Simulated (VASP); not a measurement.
# SbAs (R3m) in VASP: settings compared

Aim: see how the results for SbAs move with the level of theory and the settings. Levels: PBEsol+D3(BJ), LDA, PBEsol. Tasks: single point.

Program: VASP 6.6.1. These are calculated values, not measurements. Logs are shortened: lines on timing, memory, paths and dates and some standing lists are left out, and cuts for length are marked.

### Step 1. The cell of the first run

The structure is trigonal, space group R3m (No. 160). The conventional cell has a = 4.007 Å, b = 4.007 Å, c = 10.241 Å, α = 90.00°, β = 90.00°, γ = 120.00°. Within 3.6 Å of Sb (site symmetry 3m) lie 6 As at 2.72 to 3.05 Å. Within 3.6 Å of As (site symmetry 3m) lie 6 Sb at 2.72 to 3.05 Å.

### Step 2. Single point, PBEsol+D3(BJ)

The input, INCAR:

```
SYSTEM = SbAs
ALGO = Normal
EDIFF = 1E-6
ENCUT = 520
GGA = PS
ISIF = 2
ISMEAR = -1
IVDW = 12
LASPH = .True.
LCHARG = .False.
LREAL = .False.
LWAVE = .False.
NBANDS = 12
NELM = 80
PREC = Accurate
SIGMA = 0.1
```

The input, KPOINTS:

```
k-points
0
Gamma
  8 8 8
  0 0 0
```

The input, POSCAR:

```
SbAs
1.0
    2.0034954046      1.1567186112      3.4136812042
   -2.0034954046      1.1567186112      3.4136812042
    0.0000000000     -2.3134372224      3.4136812042
Sb As
1 1
Direct
    0.2361946692      0.2361946692      0.2361946692
    0.7638033308      0.7638033308      0.7638033308
```

Potentials or basis: VASP PAW PBE potentials, release 64 (Sb, As).

Command:

```bash
$ cat potpaw_PBE.64/Sb/POTCAR potpaw_PBE.64/As/POTCAR > POTCAR
$ mpirun -np 1 vasp_std > vasp.out
```

OUTCAR:

```text
SYSTEM = SbAs
   EDIFF = 1E-6
   ENCUT = 520
   GGA = PS
   ISIF = 2
   ISMEAR = -1
   IVDW = 12
   LASPH = .True.
   LREAL = .False.
   NELM = 80
   PREC = Accurate
 IVDW          = 12

 ion  position               nearest neighbor table
   1  0.236  0.236  0.236-   2 2.72   2 2.72   2 2.72   2 3.05   2 3.05   2 3.05
   2  0.764  0.764  0.764-   1 2.72   1 2.72   1 2.72   1 3.05   1 3.05   1 3.05

  LATTYP: Found a trigonal (rhomboedric) cell.
 ALAT       =     4.1237375214
 COS(alpha) =     0.5279101445

  Lattice vectors:

 A1 = (   2.0034954046,   1.1567186112,   3.4136812042)
 A2 = (  -2.0034954046,   1.1567186112,   3.4136812042)
 A3 = (   0.0000000000,  -2.3134372224,   3.4136812042)

Analysis of symmetry for initial positions (statically):
=====================================================================
 Subroutine PRICEL returns:
 Original cell was already a primitive cell.

 Routine SETGRP: Setting up the symmetry group for a
 trigonal (rhombohedral) supercell.

 Subroutine GETGRP returns: Found  6 space group operations
 (whereof  6 operations were pure point group operations)
 out of a pool of 12 trial point group operations.

The static configuration has the point symmetry C_3v.

Analysis of symmetry for dynamics (positions and initial velocities):
=====================================================================
 Subroutine PRICEL returns:
 Original cell was already a primitive cell.

 Routine SETGRP: Setting up the symmetry group for a
 trigonal (rhombohedral) supercell.

 Subroutine GETGRP returns: Found  6 space group operations
 (whereof  6 operations were pure point group operations)
 out of a pool of 12 trial point group operations.

The dynamic configuration has the point symmetry C_3v.

 Subroutine INISYM returns: Found  6 space group operations
 (whereof  6 operations are pure point group operations),
 and found     1 'primitive' translations

----------------------------------------------------------------------------------------

                                     Primitive cell

  volume of cell :      47.4668

  direct lattice vectors                    reciprocal lattice vectors
     2.003495405  1.156718611  3.413681204     0.249563837  0.144085748  0.097646298
    -2.003495405  1.156718611  3.413681204    -0.249563837  0.144085748  0.097646298
     0.000000000 -2.313437222  3.413681204     0.000000000 -0.288171497  0.097646298

  length of vectors
     4.123737521  4.123737521  4.123737521     0.304265692  0.304265692  0.304265692

  position of ions in fractional coordinates (direct lattice)
     0.236194669  0.236194669  0.236194669
     0.763803331  0.763803331  0.763803331

  ion indices of the primitive-cell ions
   primitive index   ion index
                 1           1
                 2           2

----------------------------------------------------------------------------------------

 KPOINTS: k-points

Automatic generation of k-mesh.
 Grid dimensions read from file:
 generate k-points for:    8    8    8

 Generating k-lattice:

  Cartesian coordinates                     Fractional coordinates (reciprocal lattice)
     0.031195480  0.018010719  0.012205787     0.125000000  0.000000000  0.000000000
    -0.031195480  0.018010719  0.012205787     0.000000000  0.125000000  0.000000000
     0.000000000 -0.036021437  0.012205787     0.000000000  0.000000000  0.125000000

  Length of vectors
     0.038033211  0.038033211  0.038033211

  Shift w.r.t. Gamma in fractional coordinates (k-lattice)
     0.000000000  0.000000000  0.000000000

 Subroutine IBZKPT returns following result:
 ===========================================

 Found     65 irreducible k-points:

 Following reciprocal coordinates:
            Coordinates               Weight
  0.000000  0.000000  0.000000      1.000000
  0.125000  0.000000 -0.000000      6.000000
  0.250000  0.000000 -0.000000      6.000000
  0.375000 -0.000000 -0.000000      6.000000
  0.500000  0.000000 -0.000000      3.000000
  0.125000  0.125000 -0.000000      6.000000
[... 16 lines left out ...]
  0.250000  0.125000  0.125000      6.000000
  0.375000  0.125000  0.125000      6.000000
 [... further k-points ...]
   k-points           NKPTS =     65   k-points in BZ     NKDIM =     65   number of bands    NBANDS=     12
   number of dos      NEDOS =    301   number of ions     NIONS =      2
   total plane-waves  NPLWV =  32768
   dimension x,y,z NGX =    32 NGY =   32 NGZ =   32
   dimension x,y,z NGXF=    64 NGYF=   64 NGZF=   64
   ions per type =               1   1
   NGX,Y,Z   is equivalent  to a cutoff of  12.90, 12.90, 12.90 a.u.
   NGXF,Y,Z  is equivalent  to a cutoff of  25.80, 25.80, 25.80 a.u.
 SYSTEM =  SbAs
   PREC   = accura    normal or accurate (medium, high low for compatibility)
   ISTART =      0    job   : 0-new  1-cont  2-samecut
   ICHARG =      2    charge: 1-file 2-atom 10-const
   ISPIN  =      1    spin polarized calculation?
   LNONCOLLINEAR =      F non collinear calculations
   LSORBIT =      F    spin-orbit coupling
   LASPH  =      T    aspherical Exc in radial PAW
   ENCUT  =  520.0 eV  38.22 Ry    6.18 a.u.   7.67  7.67  7.67*2*pi/ulx,y,z
   NELM   =     80;   NELMIN=  2; NELMDL= -5     # of ELM steps
   EDIFF  = 0.1E-05   stopping-criterion for ELM
   LREAL  =      F    real-space projection
   EDIFFG = 0.1E-04   stopping-criterion for IOM
   NSW    =      0    number of steps for IOM
   IBRION =     -1    ionic relax: 0-MD 1-quasi-New 2-CG
   NFREE  =      0    steps in history (QN), initial steepest desc. (CG)
   ISIF   =      2    stress and relaxation
   ISYM   =      2    0-nonsym 1-usesym 2-fastsym
   POTIM  = 0.5000    time-step for ionic-motion
   TEBEG  =    0.0;   TEEND  =   0.0 temperature during run
   PSTRESS=    0.0 pullay stress
   NELECT =      10.0000    total number of electrons
   NUPDOWN=      -1.0000    fix difference up-down
   EMIN   =  10.00;   EMAX   =-10.00  energy-range for DOS
   EFERMI =   0.00;   METHOD = LEGACY
   ISMEAR =    -1;   SIGMA  =   0.10  broadening in eV -4-tet -1-fermi 0-gaus
   EFERMI_NEDOS =   21; number of points for ismear=-14 and -15
   IALGO  =     38    algorithm
   IMIX   =      4    mixing-type and parameters
     AMIX     =   0.40;   BMIX     =  1.00
     AMIX_MAG =   1.60;   BMIX_MAG =  1.00
  volume/ion in A,a.u.               =      23.73       160.16
  Fermi-wavevector in a.u.,A,eV,Ry     =   0.974118  1.840815 12.910638  0.948905
  Thomas-Fermi vector in A             =   2.104552
   LORBIT       =      0    0 simple, 1 ext, 2 COOP (PROOUT), +10 PAW based schemes
   GGA     = PS    functional components
   LHFCALC =     F    Hartree Fock is set to
   AEXX    =    0.0000 exact exchange contribution
   IVDW    =    12    specifies the selected vdW correction
   LEPSILON=     F    determine dielectric tensor
   LRPA    =     F    only Hartree local field effects (RPA)
 non-spin polarized calculation
  energy-cutoff  :      520.00
  volume of cell :       47.47
 maximum number of plane-waves:      1294
   NGX = 15   NGY = 15   NGZ = 15

 number of electron      10.0000000 magnetization

 Free energy of the ion-electron system (eV)
  ---------------------------------------------------
  ext. energy  EPLUGINS =         0.00000000
  ---------------------------------------------------
  free energy    TOTEN  =        -9.68344637 eV

  energy without entropy =       -9.67259001  energy(sigma->0) =       -9.67801819

 E-fermi :   7.3574     XC(G=0): -10.2547

 val. band max:        7.0913780031   @ k =   0.5000   0.0000  -0.0000
 cond. band min:       7.3794918508   @ k =   0.5000   0.5000   0.5000
 fundamental gap:      0.2881138477
 Fermi energy:         7.3573699892

 k-point     1 :       0.0000    0.0000    0.0000
  band No.  band energies     occupation
      1      -6.9698      2.00000
      2       2.4862      2.00000
      3       5.0896      2.00000
      4       5.2813      2.00000
      5       5.2813      2.00000
      6      10.0660      0.00000
      7      10.6798      0.00000
      8      10.6798      0.00000
      9      12.7833      0.00000
     10      12.7833      0.00000
     11      13.0118      0.00000
     12      14.6955      0.00000

 k-point     2 :       0.1250    0.0000   -0.0000
  band No.  band energies     occupation
      1      -6.7734      2.00000
      2       1.5399      2.00000
      3       5.1205      2.00000
      4       5.2543      2.00000
      5       5.7429      2.00000
      6       9.7832      0.00000
      7      10.0940      0.00000
      8      10.1303      0.00000
      9      12.2951      0.00000
     10      12.8371      0.00000
     11      12.9440      0.00000
     12      15.9672      0.00000

 k-point     3 :       0.2500    0.0000   -0.0000
  band No.  band energies     occupation
      1      -6.1925      2.00000
      2      -0.2157      2.00000
      3       5.1732      2.00000
      4       5.2259      2.00000
      5       6.2809      1.99996
      6       8.8351      0.00000
      7       8.9567      0.00000
      8       9.0366      0.00000
      9      12.7715      0.00000
     10      13.5618      0.00000
     11      13.9719      0.00000
     12      18.4012      0.00000

 k-point     4 :       0.3750   -0.0000   -0.0000
  band No.  band energies     occupation
      1      -5.2719      2.00000
      2      -1.9859      2.00000
      3       5.2605      2.00000
      4       5.3300      2.00000
      5       6.5900      1.99907
      6       7.7358      0.04445
      7       8.0360      0.00225
      8       8.2126      0.00039
      9      14.2630      0.00000
     10      15.2461      0.00000
     11      15.7018      0.00000
     12      18.9212      0.00000

 k-point     5 :       0.5000    0.0000   -0.0000
  band No.  band energies     occupation
      1      -4.4560      2.00000
      2      -3.1039      2.00000
      3       5.3014      2.00000
      4       5.4534      2.00000
      5       6.8780      1.98358
      6       7.0914      1.86924
      7       7.6776      0.07816
      8       7.8802      0.01066
      9      15.8888      0.00000
     10      16.9162      0.00000
     11      17.5530      0.00000
     12      17.6935      0.00000
[... 228 lines left out ...]
      1      -4.2524      2.00000
      2      -1.0592      2.00000
      3       0.9701      2.00000
      4       3.0249      2.00000
      5       3.0991      2.00000
      6       8.8807      0.00000
      7      13.0960      0.00000
      8      13.5039      0.00000
      9      14.9979      0.00000
     10      17.2265      0.00000
     11      19.2563      0.00000
     12      19.3829      0.00000

 k-point    22 :       0.1250    0.1250    0.1250
  band No.  band energies     occupation
      1      -6.7959      2.00000
      2       1.4633      2.00000
      3       5.3101      2.00000
      4       5.3101      2.00000
      5       5.7557      2.00000
      6       9.8380      0.00000
      7      10.0258      0.00000
      8      10.0258      0.00000
      9      12.6350      0.00000
     10      13.0355      0.00000
     11      13.0355      0.00000
     12      15.7729      0.00000

 k-point    23 :       0.2500    0.1250    0.1250
  band No.  band energies     occupation
      1      -6.4874      2.00000
      2       0.5689      2.00000
      3       4.2010      2.00000
      4       5.7149      2.00000
      5       6.8100      1.99164
      6       8.7415      0.00000
      7       8.7577      0.00000
      8      10.8052      0.00000
      9      12.6295      0.00000
     10      13.0148      0.00000
     11      14.1921      0.00000
     12      15.7805      0.00000

 k-point    24 :       0.3750    0.1250    0.1250
  band No.  band energies     occupation
      1      -5.8076      2.00000
      2      -0.8506      2.00000
      3       3.5546      2.00000
      4       5.7142      2.00000
      5       7.4320      0.64327
      6       7.6691      0.08484
      7       7.9575      0.00494
      8      10.8861      0.00000
      9      12.8882      0.00000
     10      13.8818      0.00000
     11      15.7141      0.00000
     12      17.4840      0.00000

 [... further k-points ...]

------------------------ aborting loop because EDIFF is reached ----------------------------------------

 Edisp (eV)   -0.89220

 E8    (eV) :    -0.5951

  FORCE on cell =-STRESS in cart. coord.  units (eV):
  Direction    XX          YY          ZZ          XY          YZ          ZX
  --------------------------------------------------------------------------------------
  -------------------------------------------------------------------------------------
  Total       0.07839     0.07839     0.07130     0.00000    -0.00000     0.00000
  in kB       2.64604     2.64604     2.40659     0.00000    -0.00000     0.00000
  external pressure =        2.57 kB  Pullay stress =        0.00 kB

 VOLUME and BASIS-vectors are now :
 -----------------------------------------------------------------------------
  energy-cutoff  :      520.00
  volume of cell :       47.47
      direct lattice vectors                 reciprocal lattice vectors
     2.003495405  1.156718611  3.413681204     0.249563837  0.144085748  0.097646298
    -2.003495405  1.156718611  3.413681204    -0.249563837  0.144085748  0.097646298
     0.000000000 -2.313437222  3.413681204     0.000000000 -0.288171497  0.097646298

 POSITION                                       TOTAL-FORCE (eV/Angst)
 -----------------------------------------------------------------------------------
      0.00000      0.00000      2.41888         0.000000      0.000000      0.056576
      0.00000      0.00000      7.82214         0.000000     -0.000000     -0.056576
 -----------------------------------------------------------------------------------
    total drift:                               -0.000000      0.000000      0.000304

  FREE ENERGIE OF THE ION-ELECTRON SYSTEM (eV)
  ---------------------------------------------------
  free  energy   TOTEN  =       -10.5756415808 eV

  energy  without entropy=      -10.5647852202  energy(sigma->0) =      -10.57021340
```

Wall time 16 s (1 thread of Intel Xeon Platinum 8488C (Sapphire Rapids), shared host); peak memory 0.2 GiB.

What came out:

```yaml
Free_energy: -10.5756 eV
Pressure: 0.3 GPa
Largest_force: 0.057 eV/Å
Band_gap_on_the_k_mesh: zero (bands 5 and 6 overlap by 0.34 eV)
Dispersion_energy_per_atom: -0.446 eV
```

Forces in eV/Å, atoms in the order of the input:
```
Sb   0.000  0.000  0.057
As   0.000  0.000 -0.057
```

Levels at points of the mesh, in eV from the Fermi level:
```csv
k point,band 2,band 3,band 4,band 5,band 6,band 7,band 8,band 9
"(0.00, 0.00, 0.00)",-4.87,-2.27,-2.08,-2.08,2.71,3.32,3.32,5.43
"(0.50, 0.00, 0.00)",-10.46,-2.06,-1.90,-0.48,-0.27,0.32,0.52,8.53
"(0.50, 0.50, 0.00)",-8.42,-6.39,-4.33,-4.26,1.52,5.74,6.15,7.64
"(0.50, 0.50, 0.50)",-10.07,-1.55,-1.55,-0.58,0.02,0.02,1.21,8.03
```

Caveat: semilocal functionals underestimate gaps, and a narrow one can read as zero; the PAW data sets were made with another functional, which shifts forces and pressure a little; spin-orbit coupling is left out, which moves the levels of the heavy elements.

(Continued in part 2 of 2.)

The gap in the log of VASP goes by the Fermi energy; the results here count the filled bands.